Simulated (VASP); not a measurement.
# Lattice of AlFe3 across functionals and dispersion corrections, part 2 of 4

Wanted: equilibrium cells of AlFe3 at many levels, with their cost. LASPH is on for some levels and off for others; the table marks which. The start is a computed cell from the Materials Project.

VASP 6.6.1, plane waves and PAW; the level of theory is named at each step.

Still holding for the runs below: The magnetic state follows from one typed start and may not be the lowest. The k-mesh is coarse for a metal.

So far. Step 2 (Relaxation with LDA): It ends with forces that vanish by symmetry and a pressure of -0.05 GPa. The conventional cell has a = 5.543 Å. The largest moment is 2.09 μB.

**3. Relaxation with PBEsol**

This step: PBEsol, spin-polarised from a ferromagnetic start; plane waves and PAW (Al, Fe) (VASP 6.6.1).

PBEsol restores the gradient expansion of exchange and is tuned for the cells of solids.

Input file INCAR:

```
SYSTEM = AlFe3
PREC = Accurate
ENCUT = 520
EDIFF = 1E-06
NELM = 100
ISMEAR = -1
SIGMA = 0.05
LREAL = .FALSE.
ALGO = Normal
GGA = PS
NBANDS = 21
ISPIN = 2
MAGMOM = 0 3 3 3
LMAXMIX = 4
LORBIT = 11
LWAVE = .FALSE.
LCHARG = .FALSE.
KPAR = 4
IBRION = 2
NSW = 60
ISIF = 3
EDIFFG = -0.01
```

Input file POSCAR:

```
AlFe3
1.0
    0.0000000000      2.8871421494      2.8871421494
    2.8871421494      0.0000000000      2.8871421494
    2.8871421494      2.8871421494      0.0000000000
Al Fe
1 3
Direct
    0.0000000000      0.0000000000      0.0000000000
    0.5000000000      0.5000000000      0.5000000000
    0.2500000000      0.2500000000      0.2500000000
    0.7500000000      0.7500000000      0.7500000000
```

Input file KPOINTS:

```
Automatic mesh
0
Gamma
6 6 6
0 0 0
```

The projector-augmented-wave data sets are Al and Fe (PBE family, release 64).

The run is started by

```console
> mpirun -np 4 vasp_std
```

The log of the run:

```text
[banner, memory and clock lines left out]
running    4 mpi-ranks, on    1 nodes
 distrk:  each k-point on    1 cores,    4 groups
 distr:  one band on    1 cores,    1 groups

 POSCAR found type information on POSCAR AlFe
 POSCAR found :  2 types and       4 ions
 [... a notice as in an earlier step ...]

 LDA part: xc-table for (Slater+PW92), standard interpolation
 POSCAR, INCAR and KPOINTS ok, starting setup
 FFT: planning ... GRIDC
 FFT: planning ... GRID_SOFT
 FFT: planning ... GRID
 WAVECAR not read
 entering main loop
       N       E                     dE             d eps       ncg     rms          rms(c)
DAV:   1     0.167666828149E+03    0.16767E+03   -0.11594E+04  1352   0.152E+03
DAV:   2    -0.266682944586E+02   -0.19434E+03   -0.18434E+03  1344   0.313E+02
DAV:   3    -0.355831073742E+02   -0.89148E+01   -0.80943E+01  1515   0.900E+01
DAV:   4    -0.358169599621E+02   -0.23385E+00   -0.23230E+00  1603   0.135E+01
DAV:   5    -0.358249464019E+02   -0.79864E-02   -0.79850E-02  1696   0.215E+00    0.217E+01
DAV:   6    -0.336079499332E+02    0.22170E+01   -0.52922E+01  1665   0.109E+02    0.169E+01
DAV:   7    -0.322718102579E+02    0.13361E+01   -0.10780E+01  1666   0.700E+01    0.148E+01
DAV:   8    -0.317367925453E+02    0.53502E+00   -0.36400E+00  1721   0.416E+01    0.641E+00
DAV:   9    -0.315895590110E+02    0.14723E+00   -0.33415E-01  1852   0.129E+01    0.224E+00
DAV:  10    -0.315729448654E+02    0.16614E-01   -0.76281E-02  1735   0.359E+00    0.937E-01
DAV:  11    -0.315683215438E+02    0.46233E-02   -0.10512E-02  1926   0.105E+00    0.387E-01
DAV:  12    -0.315682370474E+02    0.84496E-04   -0.10774E-03  1494   0.467E-01    0.197E-01
DAV:  13    -0.315681851083E+02    0.51939E-04   -0.33538E-04  2042   0.250E-01    0.643E-02
DAV:  14    -0.315681811173E+02    0.39910E-05   -0.54981E-05  1638   0.105E-01    0.314E-02
DAV:  15    -0.315681827181E+02   -0.16008E-05   -0.64780E-06  1364   0.319E-02    0.193E-02
DAV:  16    -0.315681816675E+02    0.10506E-05   -0.13925E-06   919   0.200E-02    0.903E-03
DAV:  17    -0.315681813536E+02    0.31393E-06   -0.30996E-07   752   0.139E-02
   1 F= -.31568181E+02 E0= -.31554620E+02  d E =-.315682E+02  mag=     6.1487
 curvature:   0.00 expect dE= 0.000E+00 dE for cont linesearch  0.000E+00
 trial: gam= 0.00000 g(F)=  0.254E-46 g(S)=  0.285E+00 ort = 0.000E+00 (trialstep = 0.100E+01)
 search vector abs. value=  0.285E+00
 bond charge predicted
       N       E                     dE             d eps       ncg     rms          rms(c)
DAV:   1    -0.344342122901E+02   -0.28660E+01   -0.48315E+01  1379   0.106E+02    0.170E+01
DAV:   2    -0.323573668072E+02    0.20768E+01   -0.21954E+01  1495   0.769E+01    0.136E+01
DAV:   3    -0.316484802852E+02    0.70889E+00   -0.31206E+00  1542   0.306E+01    0.433E+00
DAV:   4    -0.316711777237E+02   -0.22697E-01   -0.27910E-01  1725   0.124E+01    0.359E+00
DAV:   5    -0.316093918107E+02    0.61786E-01   -0.12063E-01  1749   0.101E+01    0.142E+00
DAV:   6    -0.315863070004E+02    0.23085E-01   -0.23562E-02  1896   0.259E+00    0.390E-01
DAV:   7    -0.315861797870E+02    0.12721E-03   -0.37253E-03  1459   0.968E-01    0.211E-01
DAV:   8    -0.315863989083E+02   -0.21912E-03   -0.52295E-04  1674   0.326E-01    0.184E-01
DAV:   9    -0.315864932926E+02   -0.94384E-04   -0.43057E-04  1827   0.522E-01    0.928E-02
DAV:  10    -0.315865086554E+02   -0.15363E-04   -0.11466E-04  1932   0.176E-01    0.443E-02
DAV:  11    -0.315865103012E+02   -0.16458E-05   -0.13450E-05  1540   0.580E-02    0.220E-02
DAV:  12    -0.315865103143E+02   -0.13090E-07   -0.42262E-06  1282   0.376E-02
   2 F= -.31586510E+02 E0= -.31565418E+02  d E =-.183290E-01  mag=     5.4640
 trial-energy change:   -0.018329  1 .order   -0.018099   -0.284630    0.248432
 step:   0.5340(harm=  0.5340)  dis= 0.00000  next Energy=   -31.644171 (dE=-0.760E-01)
 bond charge predicted
       N       E                     dE             d eps       ncg     rms          rms(c)
DAV:   1    -0.323048902707E+02   -0.71838E+00   -0.11161E+01  1364   0.533E+01    0.769E+00
DAV:   2    -0.319247345631E+02    0.38016E+00   -0.58168E+00  1561   0.393E+01    0.708E+00
DAV:   3    -0.316773711623E+02    0.24736E+00   -0.93610E-01  1593   0.163E+01    0.242E+00
DAV:   4    -0.316762281116E+02    0.11431E-02   -0.18780E-01  1600   0.112E+01    0.239E+00
DAV:   5    -0.316540390232E+02    0.22189E-01   -0.38991E-02  1691   0.551E+00    0.628E-01
DAV:   6    -0.316487434954E+02    0.52955E-02   -0.82421E-03  1865   0.105E+00    0.252E-01
DAV:   7    -0.316487703547E+02   -0.26859E-04   -0.58412E-04  1564   0.381E-01    0.107E-01
DAV:   8    -0.316488075551E+02   -0.37200E-04   -0.14139E-04  2133   0.196E-01    0.505E-02
DAV:   9    -0.316488200932E+02   -0.12538E-04   -0.21538E-05  1425   0.784E-02    0.176E-02
DAV:  10    -0.316488238943E+02   -0.38011E-05   -0.78452E-06  1399   0.558E-02    0.100E-02
DAV:  11    -0.316488241537E+02   -0.25945E-06   -0.84631E-07   688   0.215E-02
   3 F= -.31648824E+02 E0= -.31635644E+02  d E =-.806428E-01  mag=     5.9429
 curvature:  -0.27 expect dE=-0.206E-05 dE for cont linesearch -0.206E-05
 trial: gam=-0.00518 g(F)=  0.221E-46 g(S)=  0.771E-05 ort = 0.148E-02 (trialstep = 0.907E+00)
 search vector abs. value=  0.309E-09
 reached required accuracy - stopping structural energy minimisation
```

Elapsed: 19 s, on 4 MPI ranks of Intel Xeon 6975P-C (Granite Rapids), shared host; peak memory 0.8 GiB; 71 s of CPU time.

From OUTCAR (step 3):

```text
The static configuration has the point symmetry O_h .

 Found     16 irreducible k-points:

   NELECT =      27.0000    total number of electrons

 E-fermi :   7.1353

 spin component 1
 k-point     1 :       0.0000    0.0000    0.0000
  band No.  band energies     occupation
    ...
     12       6.2744      1.00000
     13       6.2744      1.00000
     14       6.2744      1.00000
     15       6.6725      0.99990
     16       6.6725      0.99990
     17      12.9134      0.00000
     18      12.9134      0.00000
     19      12.9134      0.00000
     20      13.3007      0.00000
     21      13.3007      0.00000

 k-point     2 :       0.1667    0.0000    0.0000
  band No.  band energies     occupation
    ...
     12       5.9880      1.00000
     13       6.1307      1.00000
     14       6.1307      1.00000
     15       6.6956      0.99985
     16       6.6956      0.99985
     17      10.2315      0.00000
     18      12.2109      0.00000
     19      12.2109      0.00000
     20      13.4189      0.00000
     21      13.7675      0.00000

 k-point     3 :       0.3333    0.0000    0.0000
  band No.  band energies     occupation
    ...
     12       5.6165      1.00000
     13       6.1061      1.00000
     14       6.1061      1.00000
     15       6.6048      0.99998
     16       6.6048      0.99998
     17       7.8319      0.00000
     18      11.8288      0.00000
     19      11.8288      0.00000
     20      12.8668      0.00000
     21      12.8668      0.00000

 k-point     4 :       0.5000    0.0000    0.0000
  band No.  band energies     occupation
    ...
     13       6.1052      1.00000
     14       6.1052      1.00000
     15       6.5007      1.00000
     16       6.5007      1.00000
     17       6.9456      0.97798
     18      11.8838      0.00000
     19      11.8838      0.00000
     20      12.2260      0.00000
     21      12.2260      0.00000

  Total       -0.0145988     -0.0145988     -0.0145988      0.0000000     -0.0000000      0.0000000
  in kB       -0.5132653     -0.5132653     -0.5132653      0.0000000     -0.0000000      0.0000000
  external PRESSURE =      -0.5132653 kB  Pullay stress =       0.0000000 kB

  energy-cutoff  :      520.00
  volume of cell :       45.57
      direct lattice vectors                 reciprocal lattice vectors
     0.000000000  2.834994284  2.834994284    -0.176367199  0.176367199  0.176367199
     2.834994284  0.000000000  2.834994284     0.176367199 -0.176367199  0.176367199
     2.834994284  2.834994284 -0.000000000     0.176367199  0.176367199 -0.176367199

 POSITION                                       TOTAL-FORCE (eV/Angst)
 -----------------------------------------------------------------------------------
      0.00000      0.00000      0.00000        -0.000000      0.000000     -0.000000
      2.83499      2.83499      2.83499        -0.000000      0.000000     -0.000000
      1.41750      1.41750      1.41750         0.000000      0.000000      0.000000
      4.25249      4.25249      4.25249        -0.000000     -0.000000     -0.000000
 -----------------------------------------------------------------------------------
    total drift:                                0.000000     -0.000000      0.000000

  FREE ENERGIE OF THE ION-ELECTRON SYSTEM (eV)
  ---------------------------------------------------
  free  energy   TOTEN  =       -31.6488241537 eV

  energy  without entropy=      -31.6224641623  energy(sigma->0) =      -31.63564416

 total charge
# of ion       s       p       d       tot
------------------------------------------
    1        0.415   0.447   0.000   0.862
    2        0.494   0.561   6.253   7.309
    3        0.460   0.559   6.366   7.386
    4        0.460   0.559   6.366   7.386
--------------------------------------------------
tot          1.829   2.126  18.986  22.942

 magnetization (x)
# of ion       s       p       d       tot
------------------------------------------
    1       -0.009  -0.044   0.000  -0.054
    2       -0.009  -0.039   2.410   2.362
    3       -0.009  -0.036   1.890   1.846
    4       -0.009  -0.036   1.890   1.846
--------------------------------------------------
tot         -0.036  -0.156   6.191   6.000

[... 8 parts as in an earlier step ...]

[... 9 further parts left out ...]
```

LASPH is off, so gradient terms of the non-spherical density inside the spheres are left out; for open d or f shells this can shift gaps and moments. The PAW data sets were made with PBE, which is usual practice but a small mismatch for other functionals.

Relaxation path:

| step | energy less that of the first step (eV) | largest force (eV/Å) | pressure (GPa) | volume (Å³) |
| --- | --- | --- | --- | --- |
| 1 | 0.0000 | 0.0000 | -9.34 | 48.13 |
| 2 | -0.0183 | 0.0000 | 9.04 | 43.41 |
| 3 | -0.0806 | 0.0000 | -0.05 | 45.57 |

| conventional cell, symmetrised | before | after | change |
| --- | --- | --- | --- |
| a (Å) | 5.774 | 5.670 | -1.8 % |
| b (Å) | 5.774 | 5.670 | -1.8 % |
| c (Å) | 5.774 | 5.670 | -1.8 % |
| volume (Å³/atom) | 12.03 | 11.39 | -5.3 % |

The relaxed structure:

```
Al Fe
1.0
     0.00000    2.83499    2.83499
     2.83499    0.00000    2.83499
     2.83499    2.83499    0.00000
Al Fe
1 3
Direct
  0.00000 0.00000 0.00000
  0.50000 0.50000 0.50000
  0.25000 0.25000 0.25000
  0.75000 0.75000 0.75000
```

This step gave:

```yaml
free_energy_toten: -31.65 eV
energy_at_zero_smearing: -31.64 eV
fermi_energy: 7.135 eV
pressure: -0.05133 GPa
moment_of_the_cell_from_the_last_line_of_the_log: 5.943 μB
scf_cycles_over_all_ionic_steps: 40
```

Spin moment in the PAW sphere by atom:

| atom | spin moment in the PAW sphere (μB) |
| --- | --- |
| Al1 | -0.05 |
| Fe2 | 2.36 |
| Fe3 | 1.85 |
| Fe4 | 1.85 |

It ends at 11.39 Å³/atom, -5.3 % from the start, with -0.05 GPa left. The conventional cell has a = 5.670 Å. The largest moment is 2.36 μB.

**4. Relaxation with r2SCAN**

This step: r2SCAN, spin-polarised from a ferromagnetic start; plane waves and PAW (Al, Fe) (VASP 6.6.1).

r2SCAN adds the kinetic-energy density, costs more than a GGA and is run with LASPH.

INCAR, as its differences from that of step 3:

```diff
@@ -9,3 +9,4 @@
 ALGO = Normal
-GGA = PS
+METAGGA = R2SCAN
+LASPH = .TRUE.
 NBANDS = 21
```

POSCAR is that of step 3.

KPOINTS is that of step 3.

The run is started by

```console
> mpirun -np 4 vasp_std
```

The log of the run:

```text
[banner, memory and clock lines left out]
running    4 mpi-ranks, on    1 nodes
[...]
[... a notice as in an earlier step ...]

 LDA part: xc-table for (None), standard interpolation
 POSCAR, INCAR and KPOINTS ok, starting setup
[...]
entering main loop
       N       E                     dE             d eps       ncg     rms          rms(c)
DAV:   1     0.156610305668E+03    0.15661E+03   -0.12088E+04  1352   0.158E+03
DAV:   2    -0.453516497460E+02   -0.20196E+03   -0.19161E+03  1349   0.324E+02
DAV:   3    -0.551816828306E+02   -0.98300E+01   -0.90368E+01  1500   0.970E+01
DAV:   4    -0.554153441169E+02   -0.23366E+00   -0.23279E+00  1650   0.137E+01
[...]
DAV:  14    -0.504178438895E+02   -0.88715E-05   -0.26148E-05  1811   0.969E-02    0.255E-02
DAV:  15    -0.504178493685E+02   -0.54790E-05   -0.87128E-06  1864   0.420E-02    0.106E-02
DAV:  16    -0.504178487232E+02    0.64524E-06   -0.10874E-06   882   0.170E-02
   1 F= -.50417849E+02 E0= -.50400033E+02  d E =-.504178E+02  mag=     7.1835
[...]
DAV:   9    -0.504182433518E+02    0.11594E-05   -0.63045E-07   717   0.147E-02    0.381E-03
DAV:  10    -0.504182431415E+02    0.21025E-06   -0.37128E-07   692   0.782E-03
   2 F= -.50418243E+02 E0= -.50401554E+02  d E =-.394418E-03  mag=     7.1197
 trial-energy change:   -0.000394  1 .order   -0.000351   -0.001128    0.000426
 step:   0.7567(harm=  0.7261)  dis= 0.00000  next Energy=   -50.418294 (dE=-0.446E-03)
[...]
N       E                     dE             d eps       ncg     rms          rms(c)
DAV:   1    -0.504188946614E+02   -0.65131E-03   -0.11233E-02  1377   0.167E+00    0.231E-01
DAV:   2    -0.504184452999E+02    0.44936E-03   -0.44126E-03  1531   0.111E+00    0.239E-01
DAV:   3    -0.504183444083E+02    0.10089E-03   -0.67082E-04  1593   0.618E-01    0.111E-01
DAV:   4    -0.504183126646E+02    0.31744E-04   -0.30415E-04  1578   0.499E-01    0.726E-02
DAV:   5    -0.504182936834E+02    0.18981E-04   -0.62596E-05  1507   0.203E-01    0.189E-02
DAV:   6    -0.504182918073E+02    0.18761E-05   -0.12354E-05  1513   0.476E-02    0.145E-02
DAV:   7    -0.504182917663E+02    0.41034E-07   -0.13743E-06   765   0.349E-02
   3 F= -.50418292E+02 E0= -.50401365E+02  d E =-.443043E-03  mag=     7.1336
[...]
reached required accuracy - stopping structural energy minimisation
```

Elapsed: 51 s, on 4 MPI ranks; peak memory 0.84 GiB; 3.4 min of CPU time.

Parts of OUTCAR (step 4):

```text
  Total        0.0117318      0.0117318      0.0117318      0.0000000      0.0000000      0.0000000
  in kB        0.3924124      0.3924124      0.3924124      0.0000000      0.0000000      0.0000000
  external PRESSURE =       0.3924124 kB  Pullay stress =       0.0000000 kB

 POSITION                                       TOTAL-FORCE (eV/Angst)
 -----------------------------------------------------------------------------------
      0.00000      0.00000      0.00000        -0.000000      0.000000      0.000000
      2.88249      2.88249      2.88249        -0.000000      0.000000      0.000000
      1.44124      1.44124      1.44124        -0.000000     -0.000000     -0.000000
      4.32373      4.32373      4.32373         0.000000      0.000000      0.000000
 -----------------------------------------------------------------------------------
    total drift:                                0.000000     -0.000000      0.000000

  FREE ENERGIE OF THE ION-ELECTRON SYSTEM (eV)
  ---------------------------------------------------
  free  energy   TOTEN  =       -50.4182917663 eV

  energy  without entropy=      -50.3844375008  energy(sigma->0) =      -50.40136463

 magnetization (x)
# of ion       s       p       d       tot
------------------------------------------
    1       -0.016  -0.071   0.000  -0.087
    2       -0.007  -0.072   2.628   2.548
    3        0.009  -0.061   2.547   2.495
    4        0.009  -0.061   2.547   2.495
--------------------------------------------------
tot         -0.005  -0.265   7.722   7.452

[... 2 parts as in an earlier step ...]

[... 2 further parts left out ...]
[key lines of the parts left out:]
E-fermi :   6.9932
```

SCAN-type functionals tend to overstate the moments of itinerant magnets.

Relaxation path:

| step | energy less that of the first step (eV) | largest force (eV/Å) | pressure (GPa) | volume (Å³) |
| --- | --- | --- | --- | --- |
| 1 | 0.0000 | 0.0000 | -0.59 | 48.13 |
| 2 | -0.0004 | 0.0000 | 0.22 | 47.83 |
| 3 | -0.0004 | 0.0000 | 0.04 | 47.90 |

| conventional cell, symmetrised | before | after | change |
| --- | --- | --- | --- |
| a (Å) | 5.774 | 5.765 | -0.2 % |
| b (Å) | 5.774 | 5.765 | -0.2 % |
| c (Å) | 5.774 | 5.765 | -0.2 % |
| volume (Å³/atom) | 12.03 | 11.97 | -0.5 % |

The relaxed structure:

```
Al Fe
1.0
     0.00000    2.88249    2.88249
     2.88249    0.00000    2.88249
     2.88249    2.88249    0.00000
Al Fe
1 3
Direct
  0.00000 0.00000 0.00000
  0.50000 0.50000 0.50000
  0.25000 0.25000 0.25000
  0.75000 0.75000 0.75000
```

It ends at 11.97 Å³/atom, -0.5 % from the start, with 0.04 GPa left. The conventional cell has a = 5.765 Å. The largest moment is 2.55 μB.

(Continued in part 3 of 4.)

[Lines on the potential files, build, host, timing and source positions are cut from VASP's logs without a mark.]

[Logs are printed without paths, hosts, clocks, repeated set-up lines and the standing remarks that a program may print on its own settings, such as how far it seeks lower states.]

[Hosts, paths, dates, database ids (printed as entryN), source tags and the programs' standing remarks are cut or masked in the printed files.]

[A measured line is paired with the nearest computed mode of its activity, which favours agreement.]

[In band tables of VASP the shares of atoms and orbitals are scaled to a sum of 1 inside the atoms' spheres.]
